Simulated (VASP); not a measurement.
YHSe in VASP 6.6.1, single-point calculation

INCAR

```
SIGMA = 0.02
LWAVE = .FALSE.
NBANDS = 16
LREAL = .FALSE.
NELM = 120
ENCUT = 520
EDIFF = 1E-7
LASPH = .TRUE.
PREC = High
ISMEAR = -1
NSW = 0
GGA = PE
LCHARG = .FALSE.
IBRION = -1
ISIF = 2
```

KPOINTS

```
KPOINTS created by Atomic Simulation Environment
0
Monkhorst-Pack
6 6 3
0 0 0
```

POSCAR

```
Y  H  Se
 1.0000000000000000
     3.8527503043219240    0.0000000000288674    0.0000000000000000
    -1.9263751521859622    3.3365796379665795    0.0000000000000000
     0.0000000000000000    0.0000000000000000    3.9137362669000000
 Y   H   Se
   1   1   1
Cartesian
  0.0000000000000000  0.0000000000000000  0.0000000000000000
 -0.0000000000166667  2.2243864253206755  0.0000000000000000
  1.9263751521526289  1.1121932126747716  1.9568681334500000
```

The recommended PBE PAW datasets give the neutral cell 18 valence electrons.

Command

```
mpirun -np 1 vasp_std
```

Q: How does this run end, and what does it give?

A: It converged. Results: gap between bands v and c on the k mesh 2.41 eV; least direct gap on the k mesh 2.66 eV; pressure -0.2 GPa. Band v is the last that the valence electrons fill when counted band by band, and c is the next.

OSZICAR

```
N       E                     dE             d eps       ncg     rms          rms(c)
DAV:   1     0.596396640529E+02    0.59640E+02   -0.89093E+03   768   0.106E+03
DAV:   2    -0.155302046484E+02   -0.75170E+02   -0.72529E+02   984   0.207E+02
DAV:   3    -0.188117714807E+02   -0.32816E+01   -0.32663E+01  1064   0.349E+01
DAV:   4    -0.188926144755E+02   -0.80843E-01   -0.80823E-01   992   0.534E+00
DAV:   5    -0.188942639612E+02   -0.16495E-02   -0.16495E-02  1048   0.646E-01    0.272E+01
DAV:   6    -0.178240320743E+02    0.10702E+01   -0.12935E+00   936   0.666E+00    0.199E+01
DAV:   7    -0.177013667838E+02    0.12267E+00   -0.11615E+00  1048   0.628E+00    0.532E+00
DAV:   8    -0.176683142470E+02    0.33053E-01   -0.32849E-01   856   0.320E+00    0.369E-01
DAV:   9    -0.176639031245E+02    0.44111E-02   -0.25254E-02   808   0.938E-01    0.247E-01
DAV:  10    -0.176637864594E+02    0.11667E-03   -0.20070E-03  1008   0.293E-01    0.255E-01
DAV:  11    -0.176637958556E+02   -0.93962E-05   -0.14958E-04   936   0.952E-02    0.403E-02
DAV:  12    -0.176637763568E+02    0.19499E-04   -0.10363E-04  1032   0.567E-02    0.137E-02
DAV:  13    -0.176637763449E+02    0.11911E-07   -0.55490E-06   912   0.170E-02    0.602E-03
DAV:  14    -0.176637761267E+02    0.21820E-06   -0.62516E-07  1128   0.405E-03    0.341E-03
DAV:  15    -0.176637759745E+02    0.15221E-06   -0.15235E-07   696   0.258E-03    0.589E-04
DAV:  16    -0.176637760078E+02   -0.33332E-07   -0.12982E-08   496   0.836E-04
   1 F= -.17663776E+02 E0= -.17663776E+02  d E =-.207395E-11
```

Standard output (part)

```
POSCAR found type information on POSCAR Y H Se
 POSCAR found :  3 types and       3 ions
 LDA part: xc-table for (Slater+PW92), standard interpolation
 POSCAR, INCAR and KPOINTS ok, starting setup
 WAVECAR not read
 entering main loop
```

These settings aren't sound, so the numbers aren't properties of the crystal. The shifted mesh misses Γ, so a band edge there is missed.

On sound settings PBE gives a gap of 1.50 eV on its mesh and a pressure of -0.3 GPa for the intended cell.

Time and hardware: the VASP run behind this (3 atoms in its input) needed 20 s on one MPI rank of Intel Xeon Platinum 8488C. The host was shared with other jobs.
